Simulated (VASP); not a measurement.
# LuTlO2 (R-3m) in VASP: settings compared

Aim: see how the results for LuTlO2 move with the level of theory and the settings. Levels: BLYP, PBEsol, r2SCAN. Tasks: single point.

Program: VASP 6.6.1. These are calculated values, not measurements. Logs are shortened: lines on timing, memory, paths and dates and some standing lists are left out, and cuts for length are marked.

## Step 1: The cell of the first run

It takes space group R-3m (No. 166, trigonal). The conventional cell has a = 3.406 Å, b = 3.406 Å, c = 19.518 Å, α = 90.00°, β = 90.00°, γ = 120.00°. Within 3.0 Å of Lu (site symmetry -3m) lie 6 O at 2.25 Å. Tl (site symmetry -3m) has 6 O at 2.92 Å and 6 Tl at 3.41 Å and 6 Lu at 3.80 Å within 3.9 Å. O (site symmetry 3m) has 3 Lu at 2.25 Å and 3 Tl at 2.92 Å and 3 O at 2.93 Å within 3.0 Å.

## Step 2: Single point, BLYP

INCAR reads:

```
SYSTEM = LuTlO2
AGGAC = 1.0
AGGAX = 1.0
ALDAC = 0.0
ALDAX = 1.0
ALGO = Normal
EDIFF = 1E-6
ENCUT = 600
GGA = B5
GGA_COMPAT = .FALSE.
ISIF = 2
ISMEAR = 1
LASPH = .TRUE.
LCHARG = .TRUE.
LELF = .TRUE.
LREAL = .FALSE.
LVHAR = .TRUE.
LWAVE = .FALSE.
NBANDS = 33
NELM = 120
PREC = Accurate
SIGMA = 0.05
```

KPOINTS reads:

```
k-points
0
G
  6 6 6
  0 0 0
```

POSCAR reads:

```
LuTlO2
1.0
    6.7968450000      0.0000000000      0.0000000000
    5.9434544960      3.2973399291      0.0000000000
    5.9434544960      1.5382361955      2.9165527622
Lu Tl O
1 1 2
Direct
    0.5000000000      0.5000000000      0.5000000000
    0.0000000000      0.0000000000      0.0000000000
    0.7775630000      0.7775630000      0.7775630000
    0.2224370000      0.2224370000      0.2224370000
```

Potentials or basis: VASP PAW PBE potentials, release 64 (Lu, Tl_d, O).

Started as:

```sh
$ cat potpaw_PBE.64/Lu/POTCAR potpaw_PBE.64/Tl_d/POTCAR potpaw_PBE.64/O/POTCAR > POTCAR
$ mpirun -np 1 vasp_std > vasp.out
```

OUTCAR:

```text
SYSTEM = LuTlO2
   EDIFF = 1E-6
   ENCUT = 600
   GGA = B5
   ISIF = 2
   ISMEAR = 1
   LASPH = .TRUE.
   LREAL = .FALSE.
   NELM = 120
   PREC = Accurate

 ion  position               nearest neighbor table
   1  0.500  0.500  0.500-   4 2.25   3 2.25   4 2.25   3 2.25   3 2.25   4 2.25   2 3.80   2 3.80
                             2 3.80   2 3.80   2 3.80   2 3.80
   2  0.000  0.000  0.000-   3 2.92   4 2.92   3 2.92   4 2.92   4 2.92   3 2.92   1 3.80   1 3.80
                             1 3.80   1 3.80   1 3.80   1 3.80
   3  0.778  0.778  0.778-   1 2.25   1 2.25   1 2.25   2 2.92   2 2.92   2 2.92
   4  0.222  0.222  0.222-   1 2.25   1 2.25   1 2.25   2 2.92   2 2.92   2 2.92

  LATTYP: Found a trigonal (rhomboedric) cell.
 ALAT       =     6.7968450000
 COS(alpha) =     0.8744431418

  Lattice vectors:

 A1 = (   6.7968450000,   0.0000000000,   0.0000000000)
 A2 = (   5.9434544960,   3.2973399291,   0.0000000000)
 A3 = (   5.9434544960,   1.5382361955,   2.9165527622)

Analysis of symmetry for initial positions (statically):
=====================================================================
 Subroutine PRICEL returns:
 Original cell was already a primitive cell.

 Routine SETGRP: Setting up the symmetry group for a
 trigonal (rhombohedral) supercell.

 Subroutine GETGRP returns: Found 12 space group operations
 (whereof 12 operations were pure point group operations)
 out of a pool of 12 trial point group operations.

The static configuration has the point symmetry D_3d.

Analysis of symmetry for dynamics (positions and initial velocities):
=====================================================================
 Subroutine PRICEL returns:
 Original cell was already a primitive cell.

 Routine SETGRP: Setting up the symmetry group for a
 trigonal (rhombohedral) supercell.

 Subroutine GETGRP returns: Found 12 space group operations
 (whereof 12 operations were pure point group operations)
 out of a pool of 12 trial point group operations.

The dynamic configuration has the point symmetry D_3d.

 Subroutine INISYM returns: Found 12 space group operations
 (whereof 12 operations are pure point group operations),
 and found     1 'primitive' translations

----------------------------------------------------------------------------------------

                                     Primitive cell

  volume of cell :      65.3643
[... 86 lines left out ...]
   ICHARG =      2    charge: 1-file 2-atom 10-const
   ISPIN  =      1    spin polarized calculation?
   LNONCOLLINEAR =      F non collinear calculations
   LSORBIT =      F    spin-orbit coupling
   LASPH  =      T    aspherical Exc in radial PAW
   ENCUT  =  600.0 eV  44.10 Ry    6.64 a.u.  13.57 13.57 13.57*2*pi/ulx,y,z
   NELM   =    120;   NELMIN=  2; NELMDL= -5     # of ELM steps
   EDIFF  = 0.1E-05   stopping-criterion for ELM
   LREAL  =      F    real-space projection
   EDIFFG = 0.1E-04   stopping-criterion for IOM
   NSW    =      0    number of steps for IOM
   IBRION =     -1    ionic relax: 0-MD 1-quasi-New 2-CG
   NFREE  =      0    steps in history (QN), initial steepest desc. (CG)
   ISIF   =      2    stress and relaxation
   ISYM   =      2    0-nonsym 1-usesym 2-fastsym
   POTIM  = 0.5000    time-step for ionic-motion
   TEBEG  =    0.0;   TEEND  =   0.0 temperature during run
   PSTRESS=    0.0 pullay stress
   NELECT =      50.0000    total number of electrons
   NUPDOWN=      -1.0000    fix difference up-down
   EMIN   =  10.00;   EMAX   =-10.00  energy-range for DOS
   EFERMI =   0.00;   METHOD = LEGACY
   ISMEAR =     1;   SIGMA  =   0.05  broadening in eV -4-tet -1-fermi 0-gaus
   EFERMI_NEDOS =   21; number of points for ismear=-14 and -15
   IALGO  =     38    algorithm
   IMIX   =      4    mixing-type and parameters
     AMIX     =   0.40;   BMIX     =  1.00
     AMIX_MAG =   1.60;   BMIX_MAG =  1.00
  volume/ion in A,a.u.               =      16.34       110.28
  Fermi-wavevector in a.u.,A,eV,Ry     =   1.497216  2.829328 30.499587  2.241656
  Thomas-Fermi vector in A             =   2.609133
   LORBIT       =      0    0 simple, 1 ext, 2 COOP (PROOUT), +10 PAW based schemes
   GGA     = B5    functional components
   LHFCALC =     F    Hartree Fock is set to
   AEXX    =    0.0000 exact exchange contribution
   IVDW    =     0    specifies the selected vdW correction
   LEPSILON=     F    determine dielectric tensor
   LRPA    =     F    only Hartree local field effects (RPA)
 non-spin polarized calculation
 Methfessel and Paxton  Order N= 1 SIGMA  =   0.05
  energy-cutoff  :      600.00
  volume of cell :       65.36
 maximum number of plane-waves:      2193
   NGX = 27   NGY = 27   NGZ = 27

 number of electron      50.0000005 magnetization

 Free energy of the ion-electron system (eV)
  ---------------------------------------------------
  ext. energy  EPLUGINS =         0.00000000
  ---------------------------------------------------
  free energy    TOTEN  =       -24.42806457 eV

  energy without entropy =      -24.42807799  energy(sigma->0) =      -24.42806904

 E-fermi :   4.0383     XC(G=0): -10.4935

 val. band max:        3.9961639056   @ k =   0.5000   0.5000   0.5000
 cond. band min:       5.0668286470   @ k =   0.5000   0.5000  -0.0000
 fundamental gap:      1.0706647414
 Fermi energy:         4.0382580040

 k-point     1 :       0.0000    0.0000    0.0000
  band No.  band energies     occupation
      1     -49.5569      2.00000
      2     -20.8194      2.00000
      3     -20.2648      2.00000
      4     -20.2648      2.00000
      5     -12.9308      2.00000
      6     -11.7569      2.00000
[... 853 lines left out ...]
     32      13.8013      0.00000
     33      14.4190      0.00000

 [... further k-points ...]
[... 5 lines left out ...]
  --------------------------------------------------------------------------------------
  -------------------------------------------------------------------------------------
  Total        2.5561793      3.1210022      3.1468008     -0.1566777     -0.0244575     -0.0944993
  in kB       62.6557552     76.5004048     77.1327666     -3.8404026     -0.5994907     -2.3163190
  external PRESSURE =      72.0963089 kB  Pullay stress =       0.0000000 kB

 VOLUME and BASIS-vectors are now :
 -----------------------------------------------------------------------------
  energy-cutoff  :      600.00
  volume of cell :       65.36
      direct lattice vectors                 reciprocal lattice vectors
     6.796845000  0.000000000  0.000000000     0.147127086 -0.265196540 -0.159951924
     5.943454496  3.297339929  0.000000000     0.000000000  0.303274767 -0.159951924
     5.943454496  1.538236195  2.916552762     0.000000000  0.000000000  0.342870533

 POSITION                                       TOTAL-FORCE (eV/Angst)
 -----------------------------------------------------------------------------------
      9.34188      2.41779      1.45828        -0.000000      0.000000      0.000000
      0.00000      0.00000      0.00000        -0.000000      0.000000      0.000000
     14.52780      3.75997      2.26780        -0.441937     -0.114379     -0.068987
      4.15596      1.07561      0.64875         0.441937      0.114379      0.068987
 -----------------------------------------------------------------------------------
    total drift:                               -0.000000      0.000000      0.000000

  FREE ENERGIE OF THE ION-ELECTRON SYSTEM (eV)
  ---------------------------------------------------
  free  energy   TOTEN  =       -24.4280645707 eV

  energy  without entropy=      -24.4280779919  energy(sigma->0) =      -24.42806904
```

OSZICAR:

```text
N       E                     dE             d eps       ncg     rms          rms(c)
DAV:   1     0.412234804659E+03    0.41223E+03   -0.24197E+04  3058   0.497E+03
DAV:   2     0.173417873326E+02   -0.39489E+03   -0.36780E+03  2584   0.667E+02
DAV:   3    -0.275084643685E+02   -0.44850E+02   -0.44065E+02  2407   0.147E+02
DAV:   4    -0.305776490223E+02   -0.30692E+01   -0.30539E+01  3430   0.318E+01
DAV:   5    -0.306363373332E+02   -0.58688E-01   -0.58605E-01  2798   0.388E+00    0.156E+01
DAV:   6    -0.246184324818E+02    0.60179E+01   -0.20708E+01  3386   0.593E+01    0.767E+00
DAV:   7    -0.245397539501E+02    0.78679E-01   -0.26648E+00  3102   0.274E+01    0.445E+00
DAV:   8    -0.244456355441E+02    0.94118E-01   -0.91442E-01  3346   0.184E+01    0.123E+00
DAV:   9    -0.244253838343E+02    0.20252E-01   -0.21332E-01  3323   0.104E+01    0.309E-01
DAV:  10    -0.244275850975E+02   -0.22013E-02   -0.41256E-02  2851   0.144E+00    0.154E-01
DAV:  11    -0.244279831315E+02   -0.39803E-03   -0.18217E-03  2747   0.328E-01    0.529E-02
DAV:  12    -0.244280673450E+02   -0.84213E-04   -0.20669E-04  3372   0.197E-01    0.247E-02
DAV:  13    -0.244280648176E+02    0.25273E-05   -0.27352E-05  3331   0.114E-01    0.995E-03
DAV:  14    -0.244280644777E+02    0.33997E-06   -0.13420E-05  3046   0.430E-02    0.129E-03
DAV:  15    -0.244280645707E+02   -0.93050E-07   -0.11871E-06  1501   0.999E-03
   1 F= -.24428065E+02 E0= -.24428069E+02  d E =0.134212E-04
```

stdout:

```text
POSCAR found type information on POSCAR LuTlO
 POSCAR found :  3 types and       4 ions
 scaLAPACK will be used
 -----------------------------------------------------------------------------
|                                                                             |
|                                                                             |
|     You enforced a specific xc type in the INCAR file but a different       |
|     I HOPE YOU KNOW WHAT YOU ARE DOING!                                     |
|                                                                             |
 -----------------------------------------------------------------------------

 LDA part: xc-table for (Slater(with rela. corr.)+VWN5), standard interpolation
 POSCAR, INCAR and KPOINTS ok, starting setup
 FFT: planning ... GRIDC
 FFT: planning ... GRID_SOFT
 FFT: planning ... GRID
 WAVECAR not read
 entering main loop
```

Wall time 5.8 min (1 thread of AMD EPYC 7R43 (Zen 3), shared host); peak memory 0.35 GiB.

Results:

```
Free energy            : -24.4281 eV
Pressure               : 7.2 GPa
Largest force          : 0.462 eV/Å
Band gap on the k mesh : 1.07 eV (least direct gap 1.39 eV)
```

Forces in eV/Å, atoms in the order of the input:
```
Lu   0.000  0.000  0.000
Tl   0.000  0.000  0.000
O   -0.442 -0.114 -0.069
O    0.442  0.114  0.069
```

Stress tensor (GPa, compression positive):
```
 6.27 -0.38 -0.23
-0.38  7.65 -0.06
-0.23 -0.06  7.71
```

Levels at points of the mesh, in eV from the valence-band top:
| k point | band 23 | band 24 | band 25 | band 26 | band 27 | band 28 |
| --- | --- | --- | --- | --- | --- | --- |
| (0.00, 0.00, 0.00) | -1.35 | -0.56 | -0.56 | 4.12 | 5.69 | 6.01 |
| (0.50, 0.00, 0.00) | -1.76 | -1.03 | -0.17 | 1.22 | 4.68 | 5.35 |
| (0.50, 0.50, 0.00) | -1.87 | -1.34 | -1.13 | 1.07 | 4.56 | 5.89 |
| (0.50, 0.50, 0.50) | -0.52 | -0.52 | 0.00 | 2.37 | 5.95 | 5.95 |

Caveat: the cell stands under pressure; the PAW data sets were made with another functional, which shifts forces and pressure a little; spin-orbit coupling is left out, which moves the levels of the heavy elements.

(Continued in part 2 of 2.)
